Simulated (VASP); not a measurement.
# Si27BC28 (a cell with a defect) in VASP: settings compared

The runs below take Si27BC28 (a cell with a defect) through relaxation of the atoms, single point, with PBE, HSE06.

All numbers are computed with VASP 6.6.1; they aren't measurements. Logs are shortened: lines on timing, memory, paths and dates and some standing lists are left out, and cuts for length are marked.

## (1) Starting point

The cell holds a defect, 56 atoms: a = 8.184 Å, b = 8.184 Å, c = 10.127 Å, α = 90.00°, β = 90.00°, γ = 120.00°.

## (2) Relaxation of the atoms, PBE

INCAR

```
SYSTEM = Si27BC28
PREC = Normal
ENCUT = 450
EDIFF = 1E-6
ISMEAR = 0
SIGMA = 0.01
LREAL = Auto
LASPH = .TRUE.
NELM = 80
ALGO = Normal
ISIF = 2
LWAVE = .FALSE.
LCHARG = .FALSE.
GGA = PE
IBRION = 2
NSW = 70
EDIFFG = -0.025
ICORELEVEL = 1
NELECT = 224.0
ISYM = 0
KPAR = 4
NCORE = 2
```

KPOINTS

```
Automatic mesh
0
G
  2 2 2
  0 0 0
```

POSCAR

```
Si27BC28
1.0
    1.5465940000      8.0363460000      0.0000000000
   -7.7329770000     -2.6787820000      0.0000000000
    0.0000000000      0.0000000000     10.1265810000
B Si C
1 27 28
Direct
    0.3362765600      0.6733664300      0.9324696500
    0.1904760000      0.2380950000      0.9378460000
    0.6190474300      0.5238092900      0.9378460000
    0.0476188600      0.8095235700      0.9378460000
    0.4761902900      0.0952378600      0.9378460000
    0.9047617100      0.3809521400      0.9378460000
    0.7619045700      0.9523807100      0.9378460000
    0.5238097100      0.9047621400      0.4378460000
    0.3809525700      0.4761907100      0.4378460000
    0.8095240000      0.7619050000      0.4378460000
    0.2380954300      0.0476192900      0.4378460000
    0.6666668600      0.3333335700      0.4378460000
    0.0952382900      0.6190478600      0.4378460000
    0.9523811400      0.1904764300      0.4378460000
    0.2857142900      0.8571428600      0.6878980000
    0.1428571400      0.4285714300      0.6878980000
    0.5714285700      0.7142857100      0.6878980000
    0.0000000000      0.0000000000      0.6878980000
    0.4285714300      0.2857142900      0.6878980000
    0.8571428600      0.5714285700      0.6878980000
    0.7142857100      0.1428571400      0.6878980000
    0.2857142900      0.8571428600      0.1878980000
    0.1428571400      0.4285714300      0.1878980000
    0.5714285700      0.7142857100      0.1878980000
    0.0000000000      0.0000000000      0.1878980000
    0.4285714300      0.2857142900      0.1878980000
    0.8571428600      0.5714285700      0.1878980000
    0.7142857100      0.1428571400      0.1878980000
    0.3271269900      0.6614358100      0.7507239300
    0.1904760000      0.2380950000      0.7498070000
    0.6190474300      0.5238092900      0.7498070000
    0.0476188600      0.8095235700      0.7498070000
    0.4761902900      0.0952378600      0.7498070000
    0.9047617100      0.3809521400      0.7498070000
    0.7619045700      0.9523807100      0.7498070000
    0.5238097100      0.9047621400      0.2498070000
    0.3809525700      0.4761907100      0.2498070000
    0.8095240000      0.7619050000      0.2498070000
    0.2380954300      0.0476192900      0.2498070000
    0.6666668600      0.3333335700      0.2498070000
    0.0952382900      0.6190478600      0.2498070000
    0.9523811400      0.1904764300      0.2498070000
    0.2857142900      0.8571428600      0.5004470000
    0.1428571400      0.4285714300      0.5004470000
    0.5714285700      0.7142857100      0.5004470000
    0.0000000000      0.0000000000      0.5004470000
    0.4285714300      0.2857142900      0.5004470000
    0.8571428600      0.5714285700      0.5004470000
    0.7142857100      0.1428571400      0.5004470000
    0.2901033700      0.8594205700      0.9987990200
    0.1532058300      0.4295822500      0.9925616200
    0.5648304000      0.7103818300      0.0095685300
    0.0000000000      0.0000000000      0.0004470000
    0.4285714300      0.2857142900      0.0004470000
    0.8571428600      0.5714285700      0.0004470000
    0.7142857100      0.1428571400      0.0004470000
```

Potentials or basis: VASP PAW PBE potentials, release 64 (B, Si, C).

Run with:

```console
$ cat potpaw_PBE.64/B/POTCAR potpaw_PBE.64/Si/POTCAR potpaw_PBE.64/C/POTCAR > POTCAR
$ mpirun -np 8 vasp_std > vasp.out
```

OUTCAR:

```text
SYSTEM = Si27BC28
   PREC = Normal
   ENCUT = 450
   EDIFF = 1E-6
   ISMEAR = 0
   LREAL = Auto
   LASPH = .TRUE.
   NELM = 80
   ISIF = 2
   GGA = PE
   IBRION = 2
   NSW = 70
   EDIFFG = -0.025
   NELECT = 224.0
   ISYM = 0

 ion  position               nearest neighbor table
   1  0.336  0.673  0.932-  29 1.84  50 1.87  51 1.90  52 1.91
   2  0.190  0.238  0.938-  51 1.83  53 1.90  54 1.90  30 1.90   6 3.09   5 3.09   4 3.09   7 3.09
                             3 3.09  18 3.10  16 3.10  19 3.10  25 3.10  23 3.10  26 3.10
   3  0.619  0.524  0.938-  54 1.90  55 1.90  31 1.90  52 1.93   6 3.09   7 3.09   5 3.09   4 3.09
                             2 3.09  19 3.10  17 3.10  20 3.10  26 3.10  24 3.10  27 3.10
   4  0.048  0.810  0.938-  55 1.90  53 1.90  32 1.90  50 1.92   7 3.09   6 3.09   2 3.09   3 3.09
                             5 3.09  20 3.10  18 3.10  15 3.10  27 3.10  25 3.10  22 3.10
   5  0.476  0.095  0.938-  50 1.87  54 1.90  56 1.90  33 1.90   7 3.09   2 3.09   3 3.09   6 3.09
                             4 3.09  15 3.10  19 3.10  21 3.10  22 3.10  26 3.10  28 3.10
   6  0.905  0.381  0.938-  56 1.90  55 1.90  34 1.90  51 1.95   3 3.09   2 3.09   4 3.09   7 3.09
                             5 3.09  21 3.10  20 3.10  16 3.10  28 3.10  27 3.10  23 3.10
   7  0.762  0.952  0.938-  56 1.90  53 1.90  35 1.90  52 1.96   5 3.09   4 3.09   3 3.09   6 3.09
                             2 3.09  17 3.10  21 3.10  18 3.10  24 3.10  28 3.10  25 3.10
   8  0.524  0.905  0.438-  49 1.90  45 1.90  43 1.90  36 1.90  11 3.09  10 3.09  12 3.09   9 3.09
                            13 3.09  14 3.09  28 3.10  24 3.10  22 3.10  21 3.10  17 3.10  15 3.10
   9  0.381  0.476  0.438-  45 1.90  47 1.90  44 1.90  37 1.90  13 3.09  12 3.09  11 3.09   8 3.09
                            14 3.09  10 3.09  24 3.10  26 3.10  23 3.10  17 3.10  19 3.10  16 3.10
[... 64 lines left out ...]
  55  0.857  0.571  0.000-   4 1.90   6 1.90   3 1.90  27 1.90
  56  0.714  0.143  0.000-   6 1.90   7 1.90   5 1.90  28 1.90

IMPORTANT INFORMATION: All symmetrisations will be switched off!
NOSYMM: (Re-)initialisation of all symmetry stuff for point group C_1.

----------------------------------------------------------------------------------------

                                     Primitive cell

  volume of cell :     587.3608

  direct lattice vectors                    reciprocal lattice vectors
     1.546594000  8.036346000  0.000000000    -0.046184391  0.133322844  0.000000000
    -7.732977000 -2.678782000  0.000000000    -0.138553173  0.026664545  0.000000000
     0.000000000  0.000000000 10.126581000     0.000000000  0.000000000  0.098750012

  length of vectors
     8.183813905  8.183813676 10.126581000     0.141095637  0.141095640  0.098750012

  position of ions in fractional coordinates (direct lattice)
     0.336276560  0.673366430  0.932469650
     0.190476000  0.238095000  0.937846000
     0.619047430  0.523809290  0.937846000
     0.047618860  0.809523570  0.937846000
     0.476190290  0.095237860  0.937846000
     0.904761710  0.380952140  0.937846000
[... 48 lines left out ...]
     0.857142860  0.571428570  0.000447000
     0.714285710  0.142857140  0.000447000

  ion indices of the primitive-cell ions
   primitive index   ion index
                 1           1
                 2           2
                 3           3
                 4           4
                 5           5
                 6           6
[... 48 lines left out ...]
                55          55
                56          56

----------------------------------------------------------------------------------------

 KPOINTS: Automatic mesh

Automatic generation of k-mesh.
 Grid dimensions read from file:
 generate k-points for:    2    2    2

 Generating k-lattice:

  Cartesian coordinates                     Fractional coordinates (reciprocal lattice)
    -0.023092196  0.066661422  0.000000000     0.500000000  0.000000000  0.000000000
[... 45 lines left out ...]
   IVDW    =     0    specifies the selected vdW correction
   LEPSILON=     F    determine dielectric tensor
   LRPA    =     F    only Hartree local field effects (RPA)
 conjugate gradient relaxation of ions
 non-spin polarized calculation
 Gauss-broadening in eV      SIGMA  =   0.01
  energy-cutoff  :      450.00
  volume of cell :      587.36
 maximum number of plane-waves:     12738
   NGX = 29   NGY = 29   NGZ = 35

--------------------------------------- Ionic step        1  -------------------------------------------

 number of electron     224.0000268 magnetization

 Free energy of the ion-electron system (eV)
  ---------------------------------------------------
  ext. energy  EPLUGINS =         0.00000000
  ---------------------------------------------------
  free energy    TOTEN  =      -412.00273747 eV

  energy without entropy =     -412.00273747  energy(sigma->0) =     -412.00273747

------------------------ aborting loop because EDIFF is reached ----------------------------------------

  FORCE on cell =-STRESS in cart. coord.  units (eV):
  Direction    XX          YY          ZZ          XY          YZ          ZX
  --------------------------------------------------------------------------------------
  -------------------------------------------------------------------------------------
  Total        5.1179633      4.1005422      4.0291360     -0.1140339     -0.0430899     -0.2598042
  in kB       13.9605573     11.1852806     10.9905016     -0.3110566     -0.1175389     -0.7086825
  external PRESSURE =      12.0454465 kB  Pullay stress =       0.0000000 kB
[... 251 lines left out ...]
  FREE ENERGIE OF THE ION-ELECTRON SYSTEM (eV)
  ---------------------------------------------------
  free  energy   TOTEN  =      -412.6394955776 eV

  energy  without entropy=     -412.6394955776  energy(sigma->0) =     -412.63949558

[... ionic steps 4 to 9 ...]

--------------------------------------- Ionic step       10  -------------------------------------------

 number of electron     224.0000211 magnetization

------------------------ aborting loop because EDIFF is reached ----------------------------------------
[... 175 lines left out ...]
--------------------------------------- Ionic step       12  -------------------------------------------

 number of electron     224.0000209 magnetization

 Free energy of the ion-electron system (eV)
  ---------------------------------------------------
  ext. energy  EPLUGINS =         0.00000000
  ---------------------------------------------------
  free energy    TOTEN  =      -412.86584831 eV

  energy without entropy =     -412.86584831  energy(sigma->0) =     -412.86584831

 the core state eigenenergies are
   1-  1s   -164.8888
   2-  1s  -1771.5914  2s   -125.4370  2p    -81.4696
   3-  1s  -1771.5869  2s   -125.4333  2p    -81.4659
   4-  1s  -1771.5908  2s   -125.4366  2p    -81.4692
   5-  1s  -1771.5885  2s   -125.4346  2p    -81.4672
   6-  1s  -1771.5875  2s   -125.4336  2p    -81.4662
   7-  1s  -1771.5895  2s   -125.4355  2p    -81.4681
[... 47 lines left out ...]
  55-  1s   -255.8783
  56-  1s   -255.8786

 E-fermi :   8.0336     XC(G=0): -11.2813

 val. band max:        7.9635794528   @ k =   0.0000   0.0000   0.0000
 cond. band min:      10.0598832693   @ k =   0.5000   0.5000   0.0000
 fundamental gap:      2.0963038164
 Fermi energy:         8.0335834178

 k-point     1 :       0.0000    0.0000    0.0000
  band No.  band energies     occupation
      1      -7.4960      2.00000
      2      -6.3331      2.00000
      3      -6.2752      2.00000
      4      -5.2338      2.00000
      5      -5.2331      2.00000
      6      -5.2237      2.00000
[... 1005 lines left out ...]
    123      11.9675      0.00000
    124      12.1149      0.00000
 [bands above 124 left out]

------------------------ aborting loop because EDIFF is reached ----------------------------------------

  FORCE on cell =-STRESS in cart. coord.  units (eV):
  Direction    XX          YY          ZZ          XY          YZ          ZX
  --------------------------------------------------------------------------------------
  -------------------------------------------------------------------------------------
  Total        2.2410210      2.2375248      2.1429660      0.0198443     -0.0042481     -0.0040072
  in kB        6.1129595      6.1034227      5.8454894      0.0541304     -0.0115877     -0.0109306
  external PRESSURE =       6.0206239 kB  Pullay stress =       0.0000000 kB
[... 71 lines left out ...]
  FREE ENERGIE OF THE ION-ELECTRON SYSTEM (eV)
  ---------------------------------------------------
  free  energy   TOTEN  =      -412.8658483083 eV

  energy  without entropy=     -412.8658483083  energy(sigma->0) =     -412.86584831

 reached required accuracy - stopping structural energy minimisation
```

It took 12 min on 8 MPI ranks of AMD EPYC 7R43 (Zen 3), shared host; peak memory 0.31 GiB.

What came out:

| Property | Result |
| --- | --- |
| Free energy | -412.8658 eV |
| Energy gained by relaxing | 15.4 meV/atom |
| Ionic steps | 12 |
| Largest force after relaxing | 0.017 eV/Å |
| Band gap on the k mesh | 2.10 eV, indirect (least direct gap 2.47 eV) |

Forces on the atoms (eV/Å):
```
B    0.002 -0.002  0.003
Si  -0.005 -0.002  0.001
Si  -0.010 -0.004  0.002
Si   0.004 -0.003 -0.002
Si   0.004 -0.005  0.007
Si   0.007  0.001 -0.005
Si   0.004 -0.001 -0.003
Si  -0.004  0.008  0.002
Si   0.005  0.003 -0.009
Si  -0.005  0.006  0.000
Si   0.007 -0.005  0.005
Si  -0.004  0.010 -0.001
Si  -0.007 -0.011  0.003
Si   0.005  0.001  0.000
Si   0.005  0.003  0.000
Si  -0.002 -0.001  0.014
Si   0.003 -0.008  0.000
Si  -0.002  0.004 -0.003
Si   0.004  0.002  0.003
Si   0.005  0.003 -0.005
Si  -0.011  0.013  0.000
Si   0.002 -0.008 -0.004
Si  -0.001 -0.008  0.007
Si  -0.001 -0.004 -0.013
Si   0.002 -0.001  0.004
Si   0.003 -0.002 -0.001
Si  -0.003  0.002 -0.001
Si   0.004  0.010 -0.004
C   -0.005  0.009 -0.003
C    0.002  0.001 -0.011
C    0.000 -0.003 -0.009
C   -0.007  0.003 -0.004
C    0.000  0.006 -0.001
C   -0.005 -0.004 -0.009
C    0.000  0.005 -0.012
C    0.006  0.000  0.002
C   -0.001  0.000  0.011
C   -0.007  0.001  0.005
C    0.003 -0.001  0.005
C   -0.001 -0.004 -0.004
C   -0.001 -0.002  0.002
C   -0.003  0.000  0.007
C   -0.002  0.002 -0.003
C   -0.001 -0.002  0.003
C    0.004  0.000 -0.002
C   -0.005  0.008 -0.002
C    0.013 -0.002 -0.006
C   -0.002 -0.007  0.000
C   -0.009  0.009 -0.002
C    0.006 -0.005  0.002
C   -0.002  0.001 -0.003
C    0.003 -0.009  0.006
C   -0.001 -0.006  0.013
C    0.007 -0.004  0.000
C    0.002  0.000  0.012
C   -0.003  0.001  0.008
```

Step by step:
| step | energy change (eV) | largest force (eV/Å) | pressure (GPa) |
| --- | --- | --- | --- |
| 1 | 0.0000 | 3.3721 | 1.20 |
| 2 | -0.5165 | 1.8807 | 0.89 |
| 3 | -0.6368 | 0.9965 | 0.88 |
| 4 | -0.8230 | 0.3575 | 0.68 |
| 5 | -0.8260 | 0.3061 | 0.66 |
| 6 | -0.8515 | 0.2033 | 0.62 |
| 7 | -0.8528 | 0.1675 | 0.62 |
| 8 | -0.8604 | 0.0710 | 0.61 |
| 9 | -0.8606 | 0.0718 | 0.61 |
| 10 | -0.8624 | 0.0486 | 0.61 |
| 11 | -0.8624 | 0.0460 | 0.61 |
| 12 | -0.8631 | 0.0173 | 0.60 |

Final structure:
```
B Si C
1.0
     1.54659    8.03635    0.00000
    -7.73298   -2.67878    0.00000
     0.00000    0.00000   10.12658
B Si C
1 27 28
Direct
  0.33355 0.66675 0.93812
  0.19131 0.24312 0.93832
  0.61478 0.52494 0.93829
  0.05223 0.80903 0.93834
  0.47532 0.08976 0.93824
  0.91056 0.38557 0.93831
  0.75719 0.94817 0.93835
  0.52341 0.90412 0.43772
  0.38072 0.47655 0.43775
  0.80779 0.76173 0.43754
  0.23821 0.04607 0.43751
  0.66663 0.33329 0.43758
  0.09588 0.61926 0.43768
  0.95395 0.19212 0.43750
  0.28657 0.85372 0.69193
  0.14622 0.43278 0.69184
  0.56718 0.71338 0.69198
  0.99994 0.99992 0.68849
  0.42837 0.28522 0.68845
  0.85684 0.57157 0.68848
  0.71469 0.14303 0.68845
  0.28670 0.85476 0.18303
  0.14550 0.43186 0.18298
  0.56833 0.71355 0.18307
  0.00013 0.00003 0.18687
  0.42808 0.28497 0.18726
  0.85712 0.57212 0.18725
  0.71523 0.14309 0.18726
  0.33328 0.66659 0.76199
  0.19051 0.23796 0.74981
  0.61861 0.52332 0.74982
  0.04746 0.80942 0.74982
  0.47659 0.09519 0.74976
  0.90478 0.38132 0.74980
  0.76199 0.95248 0.74986
  0.52411 0.90485 0.24967
  0.38094 0.47608 0.24964
  0.80753 0.76186 0.24870
  0.23829 0.04564 0.24869
  0.66681 0.33337 0.24968
  0.09539 0.61924 0.24963
  0.95457 0.19259 0.24866
  0.28600 0.85621 0.50213
  0.14376 0.42974 0.50207
  0.57019 0.71396 0.50216
  0.99992 0.99993 0.50002
  0.42826 0.28527 0.50023
  0.85701 0.57172 0.50021
  0.71471 0.14292 0.50021
  0.28959 0.84486 0.99586
  0.15547 0.44464 0.99587
  0.55571 0.71080 0.99586
  0.00025 0.00008 0.99976
  0.42774 0.28287 0.00021
  0.85551 0.57263 0.00017
  0.71744 0.14483 0.00018
```

Core levels (eV, on the scale of the bands):
```
atom                           levels
 1 B                        1s -164.9
2 Si  1s -1771.6, 2s -125.4, 2p -81.5
3 Si  1s -1771.6, 2s -125.4, 2p -81.5
4 Si  1s -1771.6, 2s -125.4, 2p -81.5
5 Si  1s -1771.6, 2s -125.4, 2p -81.5
6 Si  1s -1771.6, 2s -125.4, 2p -81.5
```

Caveat: the k mesh is coarse (spacing up to 0.44 Å⁻¹), so the values aren't converged; the cell is charged against a uniform background, so pressure and absolute levels hang on convention; the cutoff is under 1.25 times the usual one of these potentials, so pressure, stress and relaxed cells hold a basis-set (Pulay) error.

(Continued in part 2 of 2.)
